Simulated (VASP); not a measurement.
# MgFeSiO4 in VASP: single point with PBEsol+U

Aim: the single point of MgFeSiO4 with PBEsol+U.

All numbers are computed with VASP 6.6.1; they aren't measurements. Logs are shortened: lines on timing, memory, paths and dates and some standing lists are left out, and cuts for length are marked.

## 1. The cell of the first run

The typed cell holds 28 atoms: a = 6.145 Å, b = 4.818 Å, c = 10.516 Å, α = 90.00°, β = 90.00°, γ = 90.00°.

## 2. Single point, PBEsol+U, collinear spin, antiferromagnetic start

The input, INCAR:

```
PREC = Accurate ; ENCUT = 520
EDIFF = 1E-6 ; ISMEAR = -1
SIGMA = 0.1 ; LREAL = Auto
LASPH = True ; NELM = 150
ALGO = Normal ; ISIF = 2
LWAVE = False ; LCHARG = False
ISPIN = 2 ; MAGMOM = 0 0 0 0 3.81 -3.81 -3.81 3.81 0 0 0 0 -0.02 0.02 0.02 -0.02 -0.02 0.02 0.02 -0.02 -0.05 0.05 0.05 -0.05 0.05 -0.05 -0.05 0.05
LORBIT = 11 ; LMAXMIX = 4
LDAU = True ; LDAUTYPE = 2
LDAUL = -1 2 -1 -1 ; LDAUU = 0 4.5 0 0
LDAUJ = 0 0 0 0 ; LDAUPRINT = 1
GGA = PS ; NBANDS = 100
NCORE = 4
```

The input, KPOINTS:

```
regular mesh
0
Gamma
  6 6 4
```

The input, POSCAR:

```
MgFeSiO4
1.0
    6.1453070000      0.0000000000      0.0000000000
    0.0000000000      4.8181990000      0.0000000000
    0.0000000000      0.0000000000     10.5162780000
Mg Fe Si O
4 4 4 16
Direct
    0.7499965000      0.2499705000      0.5000000000
    0.2500035000      0.7500295000      0.0000000000
    0.2500035000      0.2499705000      0.5000000000
    0.7499965000      0.7500295000      0.0000000000
    0.0000000000      0.2620295000      0.2217330000
    0.0000000000      0.7379705000      0.7217330000
    0.5000000000      0.2379455000      0.7782340000
    0.5000000000      0.7620545000      0.2782340000
    0.5000000000      0.6769095000      0.5934780000
    0.5000000000      0.3230905000      0.0934780000
    0.0000000000      0.8230335000      0.4065200000
    0.0000000000      0.1769665000      0.9065200000
    0.5000000000      0.0154485000      0.5870680000
    0.5000000000      0.9845515000      0.0870680000
    0.0000000000      0.4844915000      0.4129330000
    0.0000000000      0.5155085000      0.9129330000
    0.5000000000      0.4775245000      0.9509080000
    0.5000000000      0.5224755000      0.4509080000
    0.0000000000      0.0224215000      0.0490960000
    0.0000000000      0.9775785000      0.5490960000
    0.7151695000      0.5325125000      0.6620280000
    0.2848305000      0.4674875000      0.1620280000
    0.2151705000      0.9674385000      0.3379750000
    0.7848295000      0.0325615000      0.8379750000
    0.7848295000      0.9674385000      0.3379750000
    0.2151705000      0.0325615000      0.8379750000
    0.2848305000      0.5325125000      0.6620280000
    0.7151695000      0.4674875000      0.1620280000
```

Potentials or basis: VASP PAW PBE potentials, release 64 (Mg, Fe, Si, O).

The run is started by

```sh
$ cat potpaw_PBE.64/Mg/POTCAR potpaw_PBE.64/Fe/POTCAR potpaw_PBE.64/Si/POTCAR potpaw_PBE.64/O/POTCAR > POTCAR
$ mpirun -np 8 vasp_std > vasp.out
```

OUTCAR:

```text
PREC = Accurate
   ENCUT = 520
   EDIFF = 1E-6
   ISMEAR = -1
   LREAL = Auto
   LASPH = True
   NELM = 150
   ISIF = 2
   ISPIN = 2
   LORBIT = 11
   GGA = PS

 ion  position               nearest neighbor table
   1  0.750  0.250  0.500-  20 2.09  18 2.09  13 2.12  15 2.12  25 2.19  21 2.19   9 2.75  11 2.75
                             3 3.07   3 3.07   7 3.31   5 3.31   9 3.31  11 3.31
   2  0.250  0.750  0.000-  19 2.09  17 2.09  14 2.12  16 2.12  26 2.19  22 2.19  10 2.75  12 2.75
                             4 3.07   4 3.07   8 3.31   6 3.31  10 3.31  12 3.31
   3  0.250  0.250  0.500-  20 2.09  18 2.09  13 2.12  15 2.12  23 2.19  27 2.19   9 2.75  11 2.75
                             1 3.07   1 3.07   7 3.31   5 3.31   9 3.31  11 3.31
   4  0.750  0.750  0.000-  19 2.09  17 2.09  14 2.12  16 2.12  24 2.19  28 2.19  10 2.75  12 2.75
                             2 3.07   2 3.07   8 3.31   6 3.31  10 3.31  12 3.31
   5  0.000  0.262  0.222-  22 2.11  28 2.11  19 2.15  15 2.28  25 2.29  23 2.29  11 2.87   3 3.31
                             1 3.31
   6  0.000  0.738  0.722-  21 2.11  27 2.11  20 2.15  16 2.28  26 2.29  24 2.29  12 2.87   4 3.31
                             2 3.31
   7  0.500  0.238  0.778-  24 2.11  26 2.11  17 2.15  13 2.28  21 2.29  27 2.29   9 2.87   3 3.31
                             1 3.31
   8  0.500  0.762  0.278-  23 2.11  25 2.11  18 2.15  14 2.28  22 2.29  28 2.29  10 2.87   4 3.31
                             2 3.31
   9  0.500  0.677  0.593-  13 1.63  21 1.66  27 1.66  18 1.67   1 2.75   3 2.75   7 2.87   3 3.31
[... 9 lines left out ...]
  15  0.000  0.484  0.413-  11 1.63   3 2.12   1 2.12   5 2.28
  16  0.000  0.516  0.913-  12 1.63   4 2.12   2 2.12   6 2.28
  17  0.500  0.478  0.951-  10 1.67   4 2.09   2 2.09   7 2.15
  18  0.500  0.522  0.451-   9 1.67   3 2.09   1 2.09   8 2.15
[... 8 lines left out ...]
  27  0.285  0.533  0.662-   9 1.66   6 2.11   3 2.19   7 2.29
  28  0.715  0.467  0.162-  10 1.66   5 2.11   4 2.19   8 2.29

  LATTYP: Found a simple orthorhombic cell.
 ALAT       =     4.8181990000
 B/A-ratio  =     1.2754365272
 C/A-ratio  =     2.1826159526

  Lattice vectors:

 A1 = (   0.0000000000,  -4.8181990000,   0.0000000000)
 A2 = (   6.1453070000,   0.0000000000,   0.0000000000)
 A3 = (   0.0000000000,   0.0000000000,  10.5162780000)

Analysis of symmetry for initial positions (statically):
=====================================================================
 Subroutine PRICEL returns:
 Original cell was already a primitive cell.

 Routine SETGRP: Setting up the symmetry group for a
 simple orthorhombic supercell.

 Subroutine GETGRP returns: Found  4 space group operations
 (whereof  2 operations were pure point group operations)
 out of a pool of  8 trial point group operations.

The static configuration has the point symmetry C_1h.
 The point group associated with its full space group is C_2v.

Analysis of symmetry for dynamics (positions and initial velocities):
=====================================================================
 Subroutine PRICEL returns:
 Original cell was already a primitive cell.

 Routine SETGRP: Setting up the symmetry group for a
 simple orthorhombic supercell.

 Subroutine GETGRP returns: Found  4 space group operations
 (whereof  2 operations were pure point group operations)
 out of a pool of  8 trial point group operations.

The dynamic configuration has the point symmetry C_1h.
 The point group associated with its full space group is C_2v.

Analysis of structural, dynamic, and magnetic symmetry:
=====================================================================
 Subroutine PRICEL returns:
 Original cell was already a primitive cell.

 Routine SETGRP: Setting up the symmetry group for a
 simple orthorhombic supercell.

 Subroutine GETGRP returns: Found  4 space group operations
 (whereof  2 operations were pure point group operations)
 out of a pool of  8 trial point group operations.

The overall configuration has the point symmetry C_1h.
 The point group associated with its full space group is C_2v.

 Subroutine INISYM returns: Found  4 space group operations
 (whereof  2 operations are pure point group operations),
 and found     1 'primitive' translations

----------------------------------------------------------------------------------------

                                     Primitive cell

  volume of cell :     311.3798

  direct lattice vectors                    reciprocal lattice vectors
     6.145307000  0.000000000  0.000000000     0.162725800  0.000000000  0.000000000
     0.000000000  4.818199000  0.000000000     0.000000000  0.207546430  0.000000000
     0.000000000  0.000000000 10.516278000     0.000000000  0.000000000  0.095090678

[... 150 lines left out ...]
   ISMEAR =    -1;   SIGMA  =   0.10  broadening in eV -4-tet -1-fermi 0-gaus
   EFERMI_NEDOS =   21; number of points for ismear=-14 and -15
   IALGO  =     38    algorithm
   IMIX   =      4    mixing-type and parameters
     AMIX     =   0.40;   BMIX     =  1.00
     AMIX_MAG =   1.60;   BMIX_MAG =  1.00
  volume/ion in A,a.u.               =      11.12        75.05
  Fermi-wavevector in a.u.,A,eV,Ry     =   1.289019  2.435892 22.607023  1.661569
  Thomas-Fermi vector in A             =   2.420937
   LORBIT       =     11    0 simple, 1 ext, 2 COOP (PROOUT), +10 PAW based schemes
 LDA+U is selected, type is set to LDAUTYPE =  2
   angular momentum for each species LDAUL =    -1    2   -1   -1
   U (eV)           for each species LDAUU =   0.0  4.5  0.0  0.0
   J (eV)           for each species LDAUJ =   0.0  0.0  0.0  0.0
   GGA     = PS    functional components
   LHFCALC =     F    Hartree Fock is set to
   AEXX    =    0.0000 exact exchange contribution
   IVDW    =     0    specifies the selected vdW correction
   LEPSILON=     F    determine dielectric tensor
   LRPA    =     F    only Hartree local field effects (RPA)
 spin polarized calculation
  energy-cutoff  :      520.00
  volume of cell :      311.38
 maximum number of plane-waves:      8417
 NGX is ok and might be reduce to    48
   NGX = 23   NGY = 17   NGZ = 39

 number of electron     151.9999999 magnetization       0.0000000

atom =   5  type =  2  l = 2

 onsite density matrix

spin component  1
[... 116 lines left out ...]
  o =  0.0194  v =  0.0000  0.0000  0.0000  0.0000  0.0000 -0.6197  0.0000  0.0000  0.7848  0.0000      0.0000  0.0000  0.0000  0.0000  0.0000  0.0000  0.0000  0.0000  0.0000  0.0000
  o =  0.0276  v =  0.0000  0.0000  0.0000  0.0000  0.0000  0.0000 -0.6821 -0.2119  0.0000  0.6999      0.0000  0.0000  0.0000  0.0000  0.0000  0.0000  0.0000  0.0000  0.0000  0.0000
  o =  0.0845  v =  0.0000  0.0000  0.0000  0.0000  0.0000  0.0000 -0.6493  0.6159  0.0000 -0.4463      0.0000  0.0000  0.0000  0.0000  0.0000  0.0000  0.0000  0.0000  0.0000  0.0000
  o =  0.0860  v =  0.0000  0.0000  0.0000  0.0000  0.0000 -0.7848  0.0000  0.0000 -0.6197  0.0000      0.0000  0.0000  0.0000  0.0000  0.0000  0.0000  0.0000  0.0000  0.0000  0.0000
  o =  0.9503  v =  0.0000  0.0000  0.0000  0.0000  0.0000  0.0000 -0.3365 -0.7588  0.0000 -0.5576      0.0000  0.0000  0.0000  0.0000  0.0000  0.0000  0.0000  0.0000  0.0000  0.0000
  o =  0.9618  v =  0.0000 -0.2781 -0.7193  0.0000 -0.6366  0.0000  0.0000  0.0000  0.0000  0.0000      0.0000  0.0000  0.0000  0.0000  0.0000  0.0000  0.0000  0.0000  0.0000  0.0000
  o =  0.9683  v = -0.6093  0.0000  0.0000  0.7930  0.0000  0.0000  0.0000  0.0000  0.0000  0.0000      0.0000  0.0000  0.0000  0.0000  0.0000  0.0000  0.0000  0.0000  0.0000  0.0000
  o =  0.9710  v =  0.0000 -0.6353 -0.3593  0.0000  0.6835  0.0000  0.0000  0.0000  0.0000  0.0000      0.0000  0.0000  0.0000  0.0000  0.0000  0.0000  0.0000  0.0000  0.0000  0.0000
  o =  1.0046  v = -0.7930  0.0000  0.0000 -0.6093  0.0000  0.0000  0.0000  0.0000  0.0000  0.0000      0.0000  0.0000  0.0000  0.0000  0.0000  0.0000  0.0000  0.0000  0.0000  0.0000
  o =  1.0084  v =  0.0000  0.7204 -0.5946  0.0000  0.3570  0.0000  0.0000  0.0000  0.0000  0.0000      0.0000  0.0000  0.0000  0.0000  0.0000  0.0000  0.0000  0.0000  0.0000  0.0000

 number of electron     151.9999999 magnetization      -0.0000000

 Free energy of the ion-electron system (eV)
  ---------------------------------------------------
  ext. energy  EPLUGINS =         0.00000000
  ---------------------------------------------------
  free energy    TOTEN  =      -207.46341688 eV

  energy without entropy =     -207.46341649  energy(sigma->0) =     -207.46341669

 E-fermi :   5.1325     XC(G=0): -10.6984

 val. band max:        3.4217955758   @ k =   0.3333   0.3333   0.5000
 cond. band min:       6.3453734684   @ k =   0.0000   0.0000   0.0000
 fundamental gap:      2.9235778926
 Fermi energy:         5.1324644174

 spin component 1

 k-point     1 :       0.0000    0.0000    0.0000
  band No.  band energies     occupation
      1     -16.2174      1.00000
      2     -16.0190      1.00000
      3     -15.7731      1.00000
      4     -15.6481      1.00000
      5     -14.5541      1.00000
      6     -14.5262      1.00000
[... 4361 lines left out ...]
     87       9.2404      0.00000
     88       9.2693      0.00000

 [... further k-points ...]

 [bands above 88 left out]

------------------------ aborting loop because EDIFF is reached ----------------------------------------

  FORCE on cell =-STRESS in cart. coord.  units (eV):
  Direction    XX          YY          ZZ          XY          YZ          ZX
  --------------------------------------------------------------------------------------
  -------------------------------------------------------------------------------------
  Total      -10.4596749     -9.8903499    -10.1620083      0.0000000      0.0000000      0.0000000
  in kB      -53.8193430    -50.8899311    -52.2877256      0.0000000      0.0000000      0.0000000
  external PRESSURE =     -52.3323333 kB  Pullay stress =       0.0000000 kB

 VOLUME and BASIS-vectors are now :
 -----------------------------------------------------------------------------
  energy-cutoff  :      520.00
  volume of cell :      311.38
      direct lattice vectors                 reciprocal lattice vectors
     6.145307000  0.000000000  0.000000000     0.162725800  0.000000000  0.000000000
     0.000000000  4.818199000  0.000000000     0.000000000  0.207546430  0.000000000
     0.000000000  0.000000000 10.516278000     0.000000000  0.000000000  0.095090678

 POSITION                                       TOTAL-FORCE (eV/Angst)
 -----------------------------------------------------------------------------------
      4.60896      1.20441      5.25814        -0.000073      0.000794     -0.000385
      1.53635      3.61379      0.00000         0.000073     -0.000794     -0.000385
      1.53635      1.20441      5.25814         0.000073      0.000794     -0.000385
      4.60896      3.61379      0.00000        -0.000073     -0.000794     -0.000385
      0.00000      1.26251      2.33181         0.000000      0.028689     -0.055975
      0.00000      3.55569      7.58994         0.000000     -0.028689     -0.055975
[... 20 lines left out ...]
      1.75037      2.56575      6.96207        -0.065539     -0.011587      0.024131
      4.39494      2.25245      1.70393         0.065539      0.011587      0.024131
 -----------------------------------------------------------------------------------
    total drift:                                0.000000      0.000000     -0.001383

  FREE ENERGIE OF THE ION-ELECTRON SYSTEM (eV)
  ---------------------------------------------------
  free  energy   TOTEN  =      -207.4634168829 eV

  energy  without entropy=     -207.4634164879  energy(sigma->0) =     -207.46341669

 total charge

# of ion       s       p       d       tot
------------------------------------------
    1        0.135   0.156   0.067   0.357
    2        0.135   0.156   0.067   0.357
    3        0.135   0.156   0.067   0.357
    4        0.135   0.156   0.067   0.357
    5        0.259   0.308   6.061   6.628
    6        0.259   0.308   6.061   6.628
[... 20 lines left out ...]
   27        1.548   3.538   0.000   5.086
   28        1.548   3.538   0.000   5.086
--------------------------------------------------
tot         29.029  62.657  24.512 116.198

 magnetization (x)

# of ion       s       p       d       tot
------------------------------------------
    1       -0.000  -0.000  -0.000  -0.000
    2        0.000   0.000   0.000   0.000
    3       -0.000  -0.000  -0.000  -0.000
    4        0.000   0.000   0.000   0.000
    5        0.021   0.022   3.741   3.784
    6       -0.021  -0.022  -3.741  -3.784
[... 20 lines left out ...]
   27       -0.005  -0.035   0.000  -0.040
   28        0.005   0.035   0.000   0.040
--------------------------------------------------
tot          0.000   0.000   0.000   0.000
```

Run time: 12 min. Hardware: 8 MPI ranks of AMD EPYC 9R45 (Zen 5), shared host; peak memory 0.31 GiB.

Results:

- Free energy: -207.4634 eV
- Pressure: -5.2 GPa
- Largest force: 0.085 eV/Å
- Band gap on the k mesh: 2.92 eV (least direct gap 2.97 eV)
- Net moment: 0.00 μB per cell
- Site moments: Mg -0.00, +0.00 (each value once); Fe +3.78, -3.78 (each value once); Si -0.00, +0.00 (each value once); O -0.02, +0.02, -0.04, +0.04 (each value once) μB
- Valence electrons inside the program's atomic spheres: Mg 0.36; Fe 6.63; Si 1.67; O 5.12, 5.11, 5.09 (each value once)

Forces on the atoms (eV/Å):
```
Mg   0.000  0.001  0.000
Mg   0.000 -0.001  0.000
Mg   0.000  0.001  0.000
Mg   0.000 -0.001  0.000
Fe   0.000  0.029 -0.056
Fe   0.000 -0.029 -0.056
Fe   0.000 -0.028  0.059
Fe   0.000  0.028  0.059
Si   0.000 -0.005 -0.038
Si   0.000  0.005 -0.038
Si   0.000  0.008  0.041
Si   0.000 -0.008  0.041
O    0.000  0.079  0.032
O    0.000 -0.079  0.032
O    0.000 -0.077 -0.032
O    0.000  0.077 -0.032
O    0.000 -0.025 -0.048
O    0.000  0.025 -0.048
O    0.000  0.031  0.044
O    0.000 -0.031  0.044
O    0.066 -0.012  0.024
O   -0.066  0.012  0.024
O    0.065  0.013 -0.024
O   -0.065 -0.013 -0.024
O   -0.065  0.013 -0.024
O    0.065 -0.013 -0.024
O   -0.066 -0.012  0.024
O    0.066  0.012  0.024
```

Stress tensor (GPa, compression positive):
```
-5.38  0.00  0.00
 0.00 -5.09  0.00
 0.00  0.00 -5.23
```

Levels at points of the mesh, in eV from the valence-band top:
Spin up:
| k point | band 72 | band 73 | band 74 | band 75 | band 76 | band 77 | band 78 | band 79 | band 80 | band 81 |
| --- | --- | --- | --- | --- | --- | --- | --- | --- | --- | --- |
| (0.00, 0.00, 0.00) | -1.17 | -0.93 | -0.47 | -0.07 | -0.04 | 2.92 | 3.84 | 3.87 | 3.89 | 4.21 |
| (0.50, 0.00, 0.00) | -1.32 | -0.90 | -0.90 | -0.02 | -0.02 | 3.81 | 3.81 | 4.12 | 4.12 | 4.42 |
| (0.00, 0.50, 0.00) | -1.03 | -0.89 | -0.89 | -0.02 | -0.02 | 3.86 | 3.86 | 4.05 | 4.05 | 4.63 |
| (0.50, 0.50, 0.00) | -1.29 | -0.67 | -0.67 | -0.01 | -0.01 | 3.92 | 3.92 | 4.01 | 4.01 | 4.44 |
| (0.00, 0.00, 0.50) | -1.21 | -0.97 | -0.47 | -0.06 | -0.03 | 3.55 | 3.62 | 3.84 | 3.90 | 4.10 |
| (0.50, 0.00, 0.50) | -1.27 | -0.88 | -0.88 | -0.02 | -0.02 | 3.81 | 3.81 | 4.13 | 4.13 | 4.40 |
| (0.00, 0.50, 0.50) | -1.06 | -0.88 | -0.88 | -0.01 | -0.01 | 3.86 | 3.86 | 4.05 | 4.05 | 4.63 |
| (0.50, 0.50, 0.50) | -1.32 | -0.68 | -0.68 | 0.00 | 0.00 | 3.92 | 3.92 | 4.01 | 4.01 | 4.45 |
Spin down:
```
           k point  band 72  band 73  band 74  band 75  band 76  band 77  band 78  band 79  band 80  band 81
(0.00, 0.00, 0.00)    -1.17    -0.93    -0.47    -0.07    -0.04     2.92     3.84     3.87     3.89     4.21
(0.50, 0.00, 0.00)    -1.32    -0.90    -0.90    -0.02    -0.02     3.81     3.81     4.12     4.12     4.42
(0.00, 0.50, 0.00)    -1.03    -0.89    -0.89    -0.02    -0.02     3.86     3.86     4.05     4.05     4.63
(0.50, 0.50, 0.00)    -1.29    -0.67    -0.67    -0.01    -0.01     3.92     3.92     4.01     4.01     4.44
(0.00, 0.00, 0.50)    -1.21    -0.97    -0.47    -0.06    -0.03     3.55     3.62     3.84     3.90     4.10
(0.50, 0.00, 0.50)    -1.27    -0.88    -0.88    -0.02    -0.02     3.81     3.81     4.13     4.13     4.40
(0.00, 0.50, 0.50)    -1.06    -0.88    -0.88    -0.01    -0.01     3.86     3.86     4.05     4.05     4.63
(0.50, 0.50, 0.50)    -1.32    -0.68    -0.68     0.00     0.00     3.92     3.92     4.01     4.01     4.45
```

Eigenvalues of the final occupation matrices:
```csv
site,spin,trace,eigenvalues
site 5 d,1,4.91,0.96 0.97 0.97 1.00 1.01
site 5 d,2,1.17,0.02 0.03 0.08 0.09 0.95
site 6 d,1,1.17,0.02 0.03 0.08 0.09 0.95
site 6 d,2,4.91,0.96 0.97 0.97 1.00 1.01
site 7 d,1,1.17,0.02 0.03 0.08 0.09 0.95
site 7 d,2,4.91,0.96 0.97 0.97 1.00 1.01
site 8 d,1,4.91,0.96 0.97 0.97 1.00 1.01
site 8 d,2,1.17,0.02 0.03 0.08 0.09 0.95
```

Caveat: the cell stands under tension; the PAW data sets were made with another functional, which shifts forces and pressure a little. The state reached can hang on the start; a lower one may exist.
